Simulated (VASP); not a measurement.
# GaIr (P4/mmm) in VASP: single point with r2SCAN

Aim: the single point of GaIr with r2SCAN.

All numbers are computed with VASP 6.6.1; they aren't measurements. Logs are shortened: lines on timing, memory, paths and dates and some standing lists are left out, and cuts for length are marked.

**1. The cell of the first run**

Symmetry: P4/mmm, No. 123, tetragonal system. Conventional cell: a = 3.094 Å, b = 3.094 Å, c = 3.049 Å, α = 90.00°, β = 90.00°, γ = 90.00°. Within 3.5 Å of Ga (site symmetry 4/mmm) lie 8 Ir at 2.67 Å and 6 Ga at 3.05 to 3.09 Å. Ir (site symmetry 4/mmm) has 8 Ga at 2.67 Å and 6 Ir at 3.05 to 3.09 Å within 3.5 Å.

**2. Single point, r2SCAN (strain +0.030 along x and y, +0.015 along z)**

POSCAR

```
GaIr
1.0
    3.0941200000      0.0000000000      0.0000000000
    0.0000000000      3.0941200000      0.0000000000
    0.0000000000      0.0000000000      3.0490600000
Ga Ir
1 1
Direct
    0.0000000000      0.0000000000      0.0000000000
    0.5000000000      0.5000000000      0.5000000000
```

INCAR.step1

```
SYSTEM = GaIr
ALGO     = Normal         ! electronic algorithm
EDIFF    = 1E-4           ! SCF threshold, eV
ENCUT    = 520            ! plane-wave cutoff, eV
GGA      = PE             ! functional
ISMEAR   = 0              ! smearing method
LASPH    = .True.         ! aspherical terms in the spheres
LCHARG   = .False.        ! write CHGCAR
LREAL    = .False.        ! projectors in reciprocal space
LWAVE    = .True.         ! write WAVECAR
NBANDS   = 18             ! bands
NELM     = 80             ! most SCF steps
PREC     = Accurate       ! precision mode
SIGMA    = 0.15           ! smearing width, eV
```

INCAR.step2

```
SYSTEM = GaIr
ALGO     = Normal         ! electronic algorithm
EDIFF    = 1E-7           ! SCF threshold, eV
ENCUT    = 520            ! plane-wave cutoff, eV
ISIF     = 2              ! what is computed and relaxed
ISMEAR   = 0              ! smearing method
ISTART   = 1            
LASPH    = .True.         ! aspherical terms in the spheres
LCHARG   = .False.        ! write CHGCAR
LMIXTAU  = .True.       
LREAL    = .False.        ! projectors in reciprocal space
LWAVE    = .False.        ! write WAVECAR
METAGGA  = R2SCAN         ! meta-GGA
NBANDS   = 18             ! bands
NELM     = 80             ! most SCF steps
PREC     = Accurate       ! precision mode
SIGMA    = 0.15           ! smearing width, eV
```

KPOINTS

```
k-points
0
Gamma
  16 16 16
  0 0 0
```

Potentials or basis: VASP PAW PBE potentials, release 64 (Ga_d, Ir).

Command:

```console
$ cat potpaw_PBE.64/Ga_d/POTCAR potpaw_PBE.64/Ir/POTCAR > POTCAR
$ cp INCAR.step1 INCAR
$ mpirun -np 1 vasp_std > vasp.out
$ cp INCAR.step2 INCAR
$ mpirun -np 1 vasp_std > vasp.out
```

OUTCAR:

```text
SYSTEM = GaIr
   EDIFF = 1E-7
   ENCUT = 520
   ISIF = 2
   ISMEAR = 0
   ISTART = 1
   LASPH = .True.
   LREAL = .False.
   METAGGA = R2SCAN
   NELM = 80
   PREC = Accurate

 ion  position               nearest neighbor table
   1  0.000  0.000  0.000-   2 2.67   2 2.67   2 2.67   2 2.67   2 2.67   2 2.67   2 2.67   2 2.67

   2  0.500  0.500  0.500-   1 2.67   1 2.67   1 2.67   1 2.67   1 2.67   1 2.67   1 2.67   1 2.67

  LATTYP: Found a simple tetragonal cell.
 ALAT       =     3.0941200000
 C/A-ratio  =     0.9854368932

  Lattice vectors:

 A1 = (   3.0941200000,   0.0000000000,   0.0000000000)
 A2 = (   0.0000000000,   3.0941200000,   0.0000000000)
 A3 = (   0.0000000000,   0.0000000000,   3.0490600000)

Analysis of symmetry for initial positions (statically):
=====================================================================
 Subroutine PRICEL returns:
 Original cell was already a primitive cell.

 Routine SETGRP: Setting up the symmetry group for a
 simple tetragonal supercell.

 Subroutine GETGRP returns: Found 16 space group operations
 (whereof 16 operations were pure point group operations)
 out of a pool of 16 trial point group operations.

The static configuration has the point symmetry D_4h.

Analysis of symmetry for dynamics (positions and initial velocities):
=====================================================================
 Subroutine PRICEL returns:
 Original cell was already a primitive cell.

 Routine SETGRP: Setting up the symmetry group for a
 simple tetragonal supercell.

 Subroutine GETGRP returns: Found 16 space group operations
 (whereof 16 operations were pure point group operations)
 out of a pool of 16 trial point group operations.

The dynamic configuration has the point symmetry D_4h.

 Subroutine INISYM returns: Found 16 space group operations
 (whereof 16 operations are pure point group operations),
 and found     1 'primitive' translations

----------------------------------------------------------------------------------------

                                     Primitive cell

  volume of cell :      29.1904

  direct lattice vectors                    reciprocal lattice vectors
     3.094120000  0.000000000  0.000000000     0.323193671  0.000000000  0.000000000
     0.000000000  3.094120000  0.000000000     0.000000000  0.323193671  0.000000000
     0.000000000  0.000000000  3.049060000     0.000000000  0.000000000  0.327969932

  length of vectors
     3.094120000  3.094120000  3.049060000     0.323193671  0.323193671  0.327969932

  position of ions in fractional coordinates (direct lattice)
     0.000000000  0.000000000  0.000000000
     0.500000000  0.500000000  0.500000000

  ion indices of the primitive-cell ions
   primitive index   ion index
                 1           1
                 2           2

----------------------------------------------------------------------------------------

 KPOINTS: k-points

Automatic generation of k-mesh.
 Grid dimensions read from file:
 generate k-points for:   16   16   16

 Generating k-lattice:

  Cartesian coordinates                     Fractional coordinates (reciprocal lattice)
     0.020199604  0.000000000  0.000000000     0.062500000  0.000000000  0.000000000
     0.000000000  0.020199604  0.000000000     0.000000000  0.062500000  0.000000000
     0.000000000  0.000000000  0.020498121     0.000000000  0.000000000  0.062500000

  Length of vectors
     0.020199604  0.020199604  0.020498121

  Shift w.r.t. Gamma in fractional coordinates (k-lattice)
     0.000000000  0.000000000  0.000000000

 Subroutine IBZKPT returns following result:
 ===========================================

 Found    405 irreducible k-points:

 Following reciprocal coordinates:
            Coordinates               Weight
  0.000000  0.000000  0.000000      1.000000
  0.062500  0.000000  0.000000      4.000000
  0.125000  0.000000  0.000000      4.000000
  0.187500  0.000000  0.000000      4.000000
  0.250000  0.000000  0.000000      4.000000
  0.312500  0.000000  0.000000      4.000000
[... 16 lines left out ...]
  0.437500  0.125000  0.000000      8.000000
  0.500000  0.125000  0.000000      4.000000
 [... further k-points ...]
   k-points           NKPTS =    405   k-points in BZ     NKDIM =    405   number of bands    NBANDS=     18
   number of dos      NEDOS =    301   number of ions     NIONS =      2
   total plane-waves  NPLWV =  13824
   dimension x,y,z NGX =    24 NGY =   24 NGZ =   24
   dimension x,y,z NGXF=    48 NGYF=   48 NGZF=   48
   ions per type =               1   1
   NGX,Y,Z   is equivalent  to a cutoff of  12.90, 12.90, 13.09 a.u.
   NGXF,Y,Z  is equivalent  to a cutoff of  25.79, 25.79, 26.17 a.u.
 SYSTEM =  GaIr
   PREC   = accura    normal or accurate (medium, high low for compatibility)
   ISTART =      1    job   : 0-new  1-cont  2-samecut
   ICHARG =      0    charge: 1-file 2-atom 10-const
   ISPIN  =      1    spin polarized calculation?
   LNONCOLLINEAR =      F non collinear calculations
   LSORBIT =      F    spin-orbit coupling
   LASPH  =      T    aspherical Exc in radial PAW
   ENCUT  =  520.0 eV  38.22 Ry    6.18 a.u.   5.75  5.75  5.67*2*pi/ulx,y,z
   NELM   =     80;   NELMIN=  2; NELMDL=  0     # of ELM steps
   EDIFF  = 0.1E-06   stopping-criterion for ELM
   LREAL  =      F    real-space projection
   EDIFFG = 0.1E-05   stopping-criterion for IOM
   NSW    =      0    number of steps for IOM
   IBRION =     -1    ionic relax: 0-MD 1-quasi-New 2-CG
   NFREE  =      0    steps in history (QN), initial steepest desc. (CG)
   ISIF   =      2    stress and relaxation
   ISYM   =      2    0-nonsym 1-usesym 2-fastsym
   POTIM  = 0.5000    time-step for ionic-motion
   TEBEG  =    0.0;   TEEND  =   0.0 temperature during run
   PSTRESS=    0.0 pullay stress
   NELECT =      22.0000    total number of electrons
   NUPDOWN=      -1.0000    fix difference up-down
   EMIN   =  10.00;   EMAX   =-10.00  energy-range for DOS
   EFERMI =   0.00;   METHOD = LEGACY
   ISMEAR =     0;   SIGMA  =   0.15  broadening in eV -4-tet -1-fermi 0-gaus
   EFERMI_NEDOS =   21; number of points for ismear=-14 and -15
   IALGO  =     38    algorithm
   IMIX   =      4    mixing-type and parameters
     AMIX     =   0.40;   BMIX     =  1.00
     AMIX_MAG =   1.60;   BMIX_MAG =  1.00
  volume/ion in A,a.u.               =      14.60        98.49
  Fermi-wavevector in a.u.,A,eV,Ry     =   1.489826  2.815363 30.199251  2.219582
  Thomas-Fermi vector in A             =   2.602686
   LORBIT       =      0    0 simple, 1 ext, 2 COOP (PROOUT), +10 PAW based schemes
   METAGGA = R2SCAN    functional components
   LHFCALC =     F    Hartree Fock is set to
   AEXX    =    0.0000 exact exchange contribution
   IVDW    =     0    specifies the selected vdW correction
   LEPSILON=     F    determine dielectric tensor
   LRPA    =     F    only Hartree local field effects (RPA)
 non-spin polarized calculation
 Gauss-broadening in eV      SIGMA  =   0.15
  energy-cutoff  :      520.00
  volume of cell :       29.19
 maximum number of plane-waves:       804
 NGX is ok and might be reduce to    24
   NGX = 11   NGY = 11   NGZ = 11

 number of electron      22.0000000 magnetization

 Free energy of the ion-electron system (eV)
  ---------------------------------------------------
  ext. energy  EPLUGINS =         0.00000000
  ---------------------------------------------------
  free energy    TOTEN  =       -64.66294751 eV

  energy without entropy =      -64.65446462  energy(sigma->0) =      -64.65870606

 E-fermi :   8.9859     XC(G=0): -14.4631

 val. band max:        8.9849183760   @ k =   0.5000   0.3750   0.0625
 cond. band min:       8.9860213751   @ k =   0.5000   0.2500   0.3750
 fundamental gap:      0.0011029990
 Fermi energy:         8.9859084420

 k-point     1 :       0.0000    0.0000    0.0000
  band No.  band energies     occupation
      1      -7.0846      2.00000
      2      -7.0723      2.00000
      3      -6.8681      2.00000
      4      -6.8627      2.00000
      5      -6.8627      2.00000
      6      -3.8747      2.00000
[... 10 lines left out ...]
     17      21.5941      0.00000
     18      27.6685      0.00000

 k-point     2 :       0.0625    0.0000    0.0000
  band No.  band energies     occupation
      1      -7.0816      2.00000
      2      -7.0657      2.00000
      3      -6.8697      2.00000
      4      -6.8643      2.00000
      5      -6.8617      2.00000
      6      -3.7976      2.00000
[... 10 lines left out ...]
     17      21.8085      0.00000
     18      27.6930      0.00000

 k-point     3 :       0.1250    0.0000    0.0000
  band No.  band energies     occupation
      1      -7.0750      2.00000
      2      -7.0449      2.00000
      3      -6.8744      2.00000
      4      -6.8690      2.00000
      5      -6.8591      2.00000
      6      -3.5677      2.00000
[... 10 lines left out ...]
     17      22.6882      0.00000
     18      27.5514      0.00000

 k-point     4 :       0.1875    0.0000    0.0000
  band No.  band energies     occupation
      1      -7.0662      2.00000
      2      -7.0131      2.00000
      3      -6.8813      2.00000
      4      -6.8760      2.00000
      5      -6.8551      2.00000
      6      -3.1897      2.00000
[... 375 lines left out ...]
      4      -6.8919      2.00000
      5      -6.8554      2.00000
      6      -1.0061      2.00000
[... 10 lines left out ...]
     17      22.3375      0.00000
     18      23.3240      0.00000

 k-point    23 :       0.4375    0.1250    0.0000
  band No.  band energies     occupation
      1      -7.0180      2.00000
      2      -6.9367      2.00000
      3      -6.9100      2.00000
      4      -6.8715      2.00000
      5      -6.8548      2.00000
      6      -0.1764      2.00000
[... 10 lines left out ...]
     17      22.1161      0.00000
     18      22.6166      0.00000

 k-point    24 :       0.5000    0.1250    0.0000
  band No.  band energies     occupation
      1      -7.0163      2.00000
      2      -6.9389      2.00000
      3      -6.9117      2.00000
      4      -6.8644      2.00000
      5      -6.8546      2.00000
      6       0.6065      2.00000
[... 10 lines left out ...]
     17      21.4398      0.00000
     18      22.7679      0.00000

 [... further k-points ...]
[... 5 lines left out ...]
  --------------------------------------------------------------------------------------
  -------------------------------------------------------------------------------------
  Total       -1.9886463     -1.9886463     -1.7105688      0.0000000      0.0000000      0.0000000
  in kB     -109.1510338   -109.1510338    -93.8881655      0.0000000      0.0000000      0.0000000
  external PRESSURE =    -104.0634111 kB  Pullay stress =       0.0000000 kB

 VOLUME and BASIS-vectors are now :
 -----------------------------------------------------------------------------
  energy-cutoff  :      520.00
  volume of cell :       29.19
      direct lattice vectors                 reciprocal lattice vectors
     3.094120000  0.000000000  0.000000000     0.323193671  0.000000000  0.000000000
     0.000000000  3.094120000  0.000000000     0.000000000  0.323193671  0.000000000
     0.000000000  0.000000000  3.049060000     0.000000000  0.000000000  0.327969932

 POSITION                                       TOTAL-FORCE (eV/Angst)
 -----------------------------------------------------------------------------------
      0.00000      0.00000      0.00000         0.000000      0.000000      0.000000
      1.54706      1.54706      1.52453         0.000000      0.000000      0.000000
 -----------------------------------------------------------------------------------
    total drift:                                0.000000      0.000000     -0.000000

  FREE ENERGIE OF THE ION-ELECTRON SYSTEM (eV)
  ---------------------------------------------------
  free  energy   TOTEN  =       -64.6629475089 eV

  energy  without entropy=      -64.6544646167  energy(sigma->0) =      -64.65870606
```

Run time: 5.9 min. Hardware: 1 thread of Intel Xeon Platinum 8259CL at 2.50GHz (Skylake/Cascade Lake), shared host; peak memory 0.33 GiB.

What came out:

| Property | Result |
| --- | --- |
| Free energy | -64.6629 eV |
| Pressure | -10.4 GPa |
| Band gap on the k mesh | zero (band 11 reaches 9.52 eV, above the bottom of band 12 at 8.72 eV) |

Caveat: the cell differs from its parent crystal (strain +0.030 along x and y, +0.015 along z); the PAW data sets were made with another functional, which shifts forces and pressure a little; spin-orbit coupling is left out, which moves the levels of the heavy elements.
